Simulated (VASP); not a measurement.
# Gap, carriers and strain in CaS (Fm-3m)

Wanted: where the band edges of CaS lie, how heavy the carriers are and how strain moves the gap. The start is a cell from a database of measured crystal structures.

Main program and level: VASP 6.6.1; PBE; plane waves and PAW (Ca_sv, S), in the first sound run; inputs show where later runs differ.

The database entry behind the starting cell differs from later determinations by our own check (0.1 to 0.3 % short, probably kX units), so it need not match the best structure at ambient conditions.

## Step 1: The structure

It takes space group Fm-3m (No. 225, cubic). Conventional cell: a = 5.686 Å, b = 5.686 Å, c = 5.686 Å, α = 90.00°, β = 90.00°, γ = 90.00°. Nearest to Ca lie 6 S at 2.84 Å. Nearest to S lie 6 Ca at 2.84 Å. Farther neighbours and most contacts between anions are not listed.

## Step 2: Relaxation of the atoms

The cell is kept as given; the atoms are relaxed first, so that no residual force shifts the band edges.

The input, INCAR:

```
SYSTEM = CaS
PREC = Accurate
ENCUT = 400
EDIFF = 1E-06
NELM = 100
ISMEAR = 0
SIGMA = 0.02
LREAL = .FALSE.
ALGO = Normal
GGA = PE
NBANDS = 14
LORBIT = 11
LWAVE = .FALSE.
LCHARG = .FALSE.
KPAR = 4
IBRION = 2
NSW = 40
ISIF = 2
EDIFFG = -0.005
```

The input, POSCAR:

```
CaS
1.0
    0.0000000000      2.8430000000      2.8430000000
    2.8430000000      0.0000000000      2.8430000000
    2.8430000000      2.8430000000      0.0000000000
Ca S
1 1
Direct
    0.0000000000      0.0000000000      0.0000000000
    0.5000000000      0.5000000000      0.5000000000
```

The input, KPOINTS:

```
Automatic mesh
0
Gamma
8 8 8
0 0 0
```

The projector-augmented-wave data sets are Ca_sv and S (PBE family, release 64).

Command:

```
mpirun -np 4 vasp_std
```

Log:

```text
[banner, memory and clock lines left out]
running    4 mpi-ranks, on    1 nodes
 distrk:  each k-point on    1 cores,    4 groups
 distr:  one band on    1 cores,    1 groups

 POSCAR found type information on POSCAR CaS
 POSCAR found :  2 types and       2 ions
 LDA part: xc-table for (Slater+PW92), standard interpolation
 POSCAR, INCAR and KPOINTS ok, starting setup
 FFT: planning ... GRIDC
 FFT: planning ... GRID_SOFT
 FFT: planning ... GRID
 WAVECAR not read
 entering main loop
       N       E                     dE             d eps       ncg     rms          rms(c)
DAV:   1     0.995708469733E+02    0.99571E+02   -0.67938E+03   812   0.888E+02
DAV:   2    -0.588655815284E+01   -0.10546E+03   -0.99497E+02  1024   0.238E+02
DAV:   3    -0.104168988089E+02   -0.45303E+01   -0.44955E+01  1076   0.488E+01
DAV:   4    -0.106161711654E+02   -0.19927E+00   -0.19915E+00  1196   0.910E+00
DAV:   5    -0.106180109680E+02   -0.18398E-02   -0.18397E-02  1050   0.952E-01    0.506E+00
DAV:   6    -0.103632138663E+02    0.25480E+00   -0.47678E-01   968   0.345E+00    0.341E+00
DAV:   7    -0.103557513462E+02    0.74625E-02   -0.11609E-01  1100   0.210E+00    0.179E+00
DAV:   8    -0.103622225084E+02   -0.64712E-02   -0.18872E-02   860   0.118E+00    0.227E-01
DAV:   9    -0.103619742035E+02    0.24830E-03   -0.11294E-03  1004   0.313E-01    0.841E-02
DAV:  10    -0.103622204129E+02   -0.24621E-03   -0.34075E-04  1092   0.135E-01    0.270E-02
DAV:  11    -0.103622602179E+02   -0.39805E-04   -0.81266E-05   866   0.797E-02    0.196E-02
DAV:  12    -0.103622595584E+02    0.65952E-06   -0.43620E-06  1088   0.144E-02
   1 F= -.10362260E+02 E0= -.10362260E+02  d E =-.103623E+02
 curvature:   0.00 expect dE= 0.000E+00 dE for cont linesearch  0.000E+00
 trial: gam= 0.00000 g(F)=  0.198E-60 g(S)=  0.000E+00 ort = 0.000E+00 (trialstep = 0.100E+01)
 search vector abs. value=  0.100E-09
 reached required accuracy - stopping structural energy minimisation
```

It took 2.6 s on 4 MPI ranks of AMD EPYC 9R45, shared host; peak memory 0.51 GiB.

Lines that name or quote the potential files are left out of all logs, and their timing lines are given in words.

From OUTCAR (step 2):

```text
ion  position               nearest neighbor table
   1  0.000  0.000  0.000-   2 2.84   2 2.84   2 2.84   2 2.84   2 2.84   2 2.84
   2  0.500  0.500  0.500-   1 2.84   1 2.84   1 2.84   1 2.84   1 2.84   1 2.84

  LATTYP: Found a face centered cubic cell.
 ALAT       =     5.6860000000

 Subroutine GETGRP returns: Found 48 space group operations
 (whereof 48 operations were pure point group operations)

The static configuration has the point symmetry O_h .

 Found     29 irreducible k-points:

   k-points           NKPTS =     29   k-points in BZ     NKDIM =     29   number of bands    NBANDS=     14

   dimension x,y,z NGX =    28 NGY =   28 NGZ =   28
   dimension x,y,z NGXF=    56 NGYF=   56 NGZF=   56

   ENCUT  =  400.0 eV  29.40 Ry    5.42 a.u.   6.56  6.56  6.56*2*pi/ulx,y,z

   NELECT =      16.0000    total number of electrons

 k-points in reciprocal lattice and weights: Automatic mesh
   0.00000000  0.00000000  0.00000000       0.002
   0.12500000  0.00000000  0.00000000       0.016
   0.25000000  0.00000000  0.00000000       0.016
   0.37500000  0.00000000  0.00000000       0.016
   0.50000000  0.00000000  0.00000000       0.008
   0.12500000  0.12500000  0.00000000       0.012
   0.25000000  0.12500000  0.00000000       0.047
   0.37500000  0.12500000  0.00000000       0.047
   0.50000000  0.12500000  0.00000000       0.047
[...]
-0.37500000  0.50000000  0.12500000       0.023
  -0.25000000  0.50000000  0.25000000       0.012

 average (electrostatic) potential at core
       1 -45.2729       2 -86.7589

 E-fermi :   2.9955

 k-point     1 :       0.0000    0.0000    0.0000
  band No.  band energies     occupation
    ...
      4     -17.3991      2.00000
      5      -8.5799      2.00000
      6       2.7622      2.00000
      7       2.7622      2.00000
      8       2.7622      2.00000
      9       6.9259      0.00000
     10       6.9259      0.00000
     11       6.9259      0.00000
     12       6.9382      0.00000
     13       7.5255      0.00000
    ...

 k-point     2 :       0.1250    0.0000    0.0000
  band No.  band energies     occupation
    ...
      4     -17.4010      2.00000
      5      -8.4709      2.00000
      6       2.0994      2.00000
      7       2.5349      2.00000
      8       2.5349      2.00000
      9       6.9239      0.00000
     10       7.1560      0.00000
     11       7.1560      0.00000
     12       7.7083      0.00000
     13       7.9367      0.00000
    ...

 k-point     3 :       0.2500    0.0000    0.0000
  band No.  band energies     occupation
    ...
      4     -17.4058      2.00000
      5      -8.1941      2.00000
      6       0.9302      2.00000
      7       2.0879      2.00000
      8       2.0879      2.00000
      9       7.0517      0.00000
     10       7.7393      0.00000
     11       7.7393      0.00000
     12       8.9594      0.00000
     13       8.9594      0.00000
    ...

  Total        0.2789105      0.2789105      0.2789105     -0.0000000     -0.0000000     -0.0000000
  in kB        9.7233250      9.7233250      9.7233250     -0.0000000     -0.0000000     -0.0000000
  external PRESSURE =       9.7233250 kB  Pullay stress =       0.0000000 kB

  energy-cutoff  :      400.00
  volume of cell :       45.96
      direct lattice vectors                 reciprocal lattice vectors
     0.000000000  2.843000000  2.843000000    -0.175870559  0.175870559  0.175870559
     2.843000000  0.000000000  2.843000000     0.175870559 -0.175870559  0.175870559
     2.843000000  2.843000000  0.000000000     0.175870559  0.175870559 -0.175870559

 POSITION                                       TOTAL-FORCE (eV/Angst)
 -----------------------------------------------------------------------------------
      0.00000      0.00000      0.00000        -0.000000     -0.000000      0.000000
      2.84300      2.84300      2.84300         0.000000      0.000000     -0.000000
 -----------------------------------------------------------------------------------
    total drift:                                0.000000      0.000000      0.000000

  FREE ENERGIE OF THE ION-ELECTRON SYSTEM (eV)
  ---------------------------------------------------
  free  energy   TOTEN  =       -10.3622595584 eV

  energy  without entropy=      -10.3622595584  energy(sigma->0) =      -10.36225956

 reached required accuracy - stopping structural energy minimisation

 total charge
# of ion       s       p       d       tot
------------------------------------------
    1        2.032   5.858   0.244   8.133
    2        1.314   2.476   0.000   3.790
--------------------------------------------------
tot          3.346   8.334   0.244  11.924

[... 3 further parts left out ...]
```

The gap is read on the k-mesh alone, so it is an upper bound where the band edges lie off the mesh. The run keeps the 48 symmetry operations of its start, so it cannot find a distortion of lower symmetry.

The forces vanish from the start, and no atom moves.

Numbers from this step:

| Item | Value |
| --- | --- |
| SCF cycles | 12 |
| electrons | 16 |
| bands | 14 |
| irreducible k-points | 29 |
| symmetry operations | 48 |
| free energy (TOTEN) | -10.36 eV |
| Fermi energy | 2.995 eV |
| pressure | 0.9723 GPa |
| metallic | no |
| valence top at k | 0, 0, 0 |
| conduction bottom at k | 0.5, 0.5, 0 |
| least direct gap at k | 0.5, 0.5, 0 |
| gap on the k-mesh | 2.346 eV |
| least direct gap on the k-mesh | 3.155 eV |

## Step 3: Bands on a dense mesh

A dense even mesh and a path are solved together, since either alone can miss a band edge.

Changes to INCAR since step 2:

```diff
@@ -10,3 +10,3 @@
 GGA = PE
-NBANDS = 14
+NBANDS = 20
 LORBIT = 11
@@ -15,5 +15,2 @@
 KPAR = 4
-IBRION = 2
-NSW = 40
 ISIF = 2
-EDIFFG = -0.005
```

POSCAR is that of step 2.

The input, KPOINTS:

```
Automatic mesh
0
Gamma
12 12 12
0 0 0
```

The input, KPOINTS_OPT:

```
Line mode
24
Line-mode
Reciprocal
  0.00000000   0.00000000   0.00000000 GAMMA
  0.50000000   0.00000000   0.50000000 X

  0.50000000   0.00000000   0.50000000 X
  0.50000000   0.25000000   0.75000000 W

  0.50000000   0.25000000   0.75000000 W
  0.37500000   0.37500000   0.75000000 K

  0.37500000   0.37500000   0.75000000 K
  0.00000000   0.00000000   0.00000000 GAMMA

  0.00000000   0.00000000   0.00000000 GAMMA
  0.50000000   0.50000000   0.50000000 L

  0.50000000   0.50000000   0.50000000 L
  0.62500000   0.25000000   0.62500000 U

  0.62500000   0.25000000   0.62500000 U
  0.50000000   0.25000000   0.75000000 W

  0.50000000   0.25000000   0.75000000 W
  0.50000000   0.50000000   0.50000000 L

  0.50000000   0.50000000   0.50000000 L
  0.37500000   0.37500000   0.75000000 K

  0.62500000   0.25000000   0.62500000 U
  0.50000000   0.00000000   0.50000000 X
```

Command:

```
mpirun -np 4 vasp_std
```

Log:

```text
[... set-up lines as in an earlier step ...]
 entering main loop
       N       E                     dE             d eps       ncg     rms          rms(c)
DAV:   1     0.100486279493E+03    0.10049E+03   -0.62400E+03  2888   0.617E+02
DAV:   2    -0.637193234480E+01   -0.10686E+03   -0.10097E+03  3308   0.189E+02
DAV:   3    -0.104607891661E+02   -0.40889E+01   -0.40457E+01  3660   0.355E+01
DAV:   4    -0.106173083305E+02   -0.15652E+00   -0.15627E+00  4096   0.594E+00
DAV:   5    -0.106180813687E+02   -0.77304E-03   -0.77302E-03  3556   0.462E-01    0.505E+00
DAV:   6    -0.103634571906E+02    0.25462E+00   -0.22937E-01  3420   0.241E+00    0.332E+00
DAV:   7    -0.103557718279E+02    0.76854E-02   -0.85773E-02  3804   0.155E+00    0.183E+00
DAV:   8    -0.103625935867E+02   -0.68218E-02   -0.16456E-02  3308   0.887E-01    0.461E-01
DAV:   9    -0.103620174088E+02    0.57618E-03   -0.67734E-04  3240   0.255E-01    0.721E-02
DAV:  10    -0.103622661127E+02   -0.24870E-03   -0.17951E-04  3564   0.804E-02    0.216E-02
DAV:  11    -0.103623031498E+02   -0.37037E-04   -0.45358E-05  3216   0.385E-02    0.234E-02
DAV:  12    -0.103623036781E+02   -0.52837E-06   -0.31305E-06  3268   0.108E-02
   1 F= -.10362304E+02 E0= -.10362304E+02  d E =-.811707E-29
 Start KPOINTS_OPT (optional k-point list driver)
k-point batch [1-72\240]
       N       E                     dE             ncg
DAV:   1    -0.540266073268E+04   -0.37240E+05     2880
DAV:   2    -0.130376970706E+05   -0.76350E+04     3408
DAV:   3    -0.133145130583E+05   -0.27682E+03     3664
DAV:   4    -0.133234561743E+05   -0.89431E+01     4028
DAV:   5    -0.133235060486E+05   -0.49874E-01     3576
DAV:   6    -0.133235068003E+05   -0.75169E-03     4020
DAV:   7    -0.133235068144E+05   -0.14084E-04     3120
DAV:   8    -0.133235068152E+05   -0.84582E-06     2084
[...]
k-point batch [217-240\240]
       N       E                     dE             ncg
DAV:   1     0.205662249571E+05   -0.13919E+05      960
DAV:   2     0.181195277752E+05   -0.24467E+04     1176
DAV:   3     0.180291145482E+05   -0.90413E+02     1252
DAV:   4     0.180258506969E+05   -0.32639E+01     1268
DAV:   5     0.180258395919E+05   -0.11105E-01     1240
DAV:   6     0.180258394037E+05   -0.18826E-03     1288
DAV:   7     0.180258394030E+05   -0.69301E-06     1032
```

It took 16 s on 4 MPI ranks; peak memory 0.69 GiB.

Parts of OUTCAR (step 3):

```text
The static configuration has the point symmetry O_h .

 Found     72 irreducible k-points:

   k-points           NKPTS =     72   k-points in BZ     NKDIM =     72   number of bands    NBANDS=     20

   NELECT =      16.0000    total number of electrons

 E-fermi :   2.9124

 k-point     1 :       0.0000    0.0000    0.0000
  band No.  band energies     occupation
    ...
      4     -17.3992      2.00000
      5      -8.5795      2.00000
      6       2.7626      2.00000
      7       2.7626      2.00000
      8       2.7626      2.00000
      9       6.9259      0.00000
     10       6.9259      0.00000
     11       6.9259      0.00000
     12       6.9383      0.00000
     13       7.5254      0.00000
    ...

 k-point     2 :       0.0833    0.0000    0.0000
  band No.  band energies     occupation
    ...
      4     -17.4001      2.00000
      5      -8.5300      2.00000
      6       2.4362      2.00000
      7       2.6544      2.00000
      8       2.6544      2.00000
      9       6.9220      0.00000
     10       7.0326      0.00000
     11       7.0326      0.00000
     12       7.3131      0.00000
     13       7.7123      0.00000
    ...

  Total        0.2752586      0.2752586      0.2752586      0.0000000     -0.0000000      0.0000000
  in kB        9.5960155      9.5960155      9.5960155      0.0000000     -0.0000000      0.0000000
  external PRESSURE =       9.5960155 kB  Pullay stress =       0.0000000 kB

 POSITION                                       TOTAL-FORCE (eV/Angst)
 -----------------------------------------------------------------------------------
      0.00000      0.00000      0.00000        -0.000000     -0.000000     -0.000000
      2.84300      2.84300      2.84300         0.000000      0.000000      0.000000
 -----------------------------------------------------------------------------------
    total drift:                                0.000000      0.000000      0.000000

  FREE ENERGIE OF THE ION-ELECTRON SYSTEM (eV)
  ---------------------------------------------------
  free  energy   TOTEN  =       -10.3623036781 eV

  energy  without entropy=      -10.3623036781  energy(sigma->0) =      -10.36230368

[... 7 parts as in an earlier step ...]

[... 6 further parts left out ...]
```

This step gave:

```yaml
bands: 20
irreducible_k_points: 72
fermi_energy: 2.912 eV
pressure: 0.9596 GPa
least_gap_on_mesh_and_path: 2.345 eV
least_direct_gap_on_mesh_and_path: 3.155 eV
```

The electronic bands at the labelled points (eV, zero at the valence-band top; v1 is the highest filled band, c1 the lowest empty one):

```
          point     v3     v2     v1    c1    c2    c3    c4
              Γ   0.00   0.00   0.00  4.16  4.16  4.16  4.18
0.52 of the way  -2.03  -0.56  -0.56  3.04  5.19  5.27  6.01
              X  -2.29  -0.81  -0.81  2.35  5.61  6.04  6.80
0.52 of the way  -2.15  -1.24  -1.23  3.22  5.85  6.28  6.61
              W  -1.79  -1.79  -1.56  4.83  4.83  6.01  6.45
0.52 of the way  -1.99  -1.83  -1.22  4.00  5.73  6.20  6.51
              K  -2.04  -1.88  -1.03  3.68  6.32  6.44  6.45
0.52 of the way  -2.03  -0.86  -0.83  4.58  4.90  5.21  5.73
              Γ   0.00   0.00   0.00  4.16  4.16  4.16  4.18
0.52 of the way  -1.93  -0.71  -0.71  4.31  5.04  5.04  6.30
              L  -3.11  -1.17  -1.17  5.23  6.08  6.21  6.21
0.52 of the way  -2.72  -1.49  -1.13  4.80  5.79  6.21  6.81
              U  -2.04  -1.88  -1.03  3.68  6.32  6.44  6.45
0.52 of the way  -1.97  -1.82  -1.26  4.06  5.66  6.17  6.50
              W  -1.79  -1.79  -1.56  4.83  4.83  6.01  6.45
0.48 of the way  -2.61  -1.53  -1.18  4.98  5.27  6.48  6.77
              L  -3.11  -1.17  -1.17  5.23  6.08  6.21  6.21
0.48 of the way  -2.78  -1.44  -1.14  4.88  5.78  6.20  6.81
              K  -2.04  -1.88  -1.03  3.68  6.32  6.44  6.45
      jump to U  -2.04  -1.88  -1.03  3.68  6.32  6.44  6.45
0.48 of the way  -2.22  -1.22  -0.89  2.79  5.91  6.44  6.68
              X  -2.29  -0.81  -0.81  2.35  5.61  6.04  6.80
```

Of the projections kept (Ca, S), the largest for each band there; the rest of the weight can lie on other orbitals:

| point | v3 | v2 | v1 | c1 | c2 | c3 | c4 |
| --- | --- | --- | --- | --- | --- | --- | --- |
| Γ | S 0.98 | S 0.98 | S 0.98 | Ca 1.00 | Ca 1.00 | Ca 1.00 | S 0.63 |
| X | S 0.87 | S 0.94 | S 0.94 | Ca 1.00 | Ca 1.00 | Ca 0.83 | Ca 0.94 |
| W | S 0.87 | S 0.87 | S 0.86 | Ca 0.84 | Ca 0.84 | Ca 1.00 | Ca 0.94 |
| K | S 0.87 | S 0.86 | S 0.88 | Ca 0.87 | Ca 0.90 | Ca 0.96 | Ca 1.00 |
| Γ | S 0.98 | S 0.98 | S 0.98 | Ca 1.00 | Ca 1.00 | Ca 1.00 | S 0.63 |
| L | S 0.82 | S 0.82 | S 0.82 | S 0.51 | Ca 0.87 | Ca 0.98 | Ca 0.98 |

The electronic bands as a text plot (rows in eV, shown from -3.1 to 8.3 only):

```
    8.1 |     +        +  +++            ++     +    + +++
    7.6 |      +    +   ++ + +          +  +++++      +   ++++
    7.2 |   +   +         + ++         +     ++      +     ++ +
    6.7 |  +  ++++++++++++    +        ++  ++++++++++++   +++++++
    6.2 |    +  +++ +++++++ ++        +  +++++++++++ ++++++++++++
    5.7 |     +++++++  +  +++ ++     +  +  +++  +     +   ++   ++
    5.2 | + ++++     ++    ++++ +   + ++ +++     +  +++++++
    4.8 |++++         +   +  +++++++++  +   +     ++++     +
    4.3 |++          + +      ++++++++++     ++  +          +
    3.8 | ++        +   ++                     ++            +
    3.3 |   +                                                 +
    2.9 |    ++    +                                           +
    2.4 |      ++++                                             +
    1.9 |
    1.4 |
    0.9 |
    0.5 |
    0.0 |**                     *****
   -0.5 | *****               ***   ***
   -1.0 |  *   *****    ******* *      **********    ************
   -1.4 |   *       ****   **  *     *     ***   ******* ***  *
   -1.9 |    *      *******   *       *       ******        ***
   -2.4 |     ******      ****         *     **     *       *  **
   -2.9 |                               *****        *******
         Γ       X    W  K        Γ      L     U  W     L   K|U X
```

At this level the gap is 2.35 eV.

On this path the gap is indirect, 2.35 eV, with the valence top at Γ and the conduction bottom at X. The least direct gap is 3.15 eV.

(Continued in part 2 of 8.)

[Lines on the potential files, build, host, timing and source positions are cut from VASP's logs without a mark.]

[Logs are printed without paths, hosts, clocks, repeated set-up lines and the standing remarks that a program may print on its own settings, such as how far it seeks lower states.]

[Hosts, paths, dates, database ids (printed as entryN), source tags and the programs' standing remarks are cut or masked in the printed files.]

[In band tables of VASP the shares of atoms and orbitals are scaled to a sum of 1 inside the atoms' spheres.]

[Gaps and slopes under strain along one axis are those of the sampled path and mesh points; where strain splits equal valleys, another of them can be the edge.]
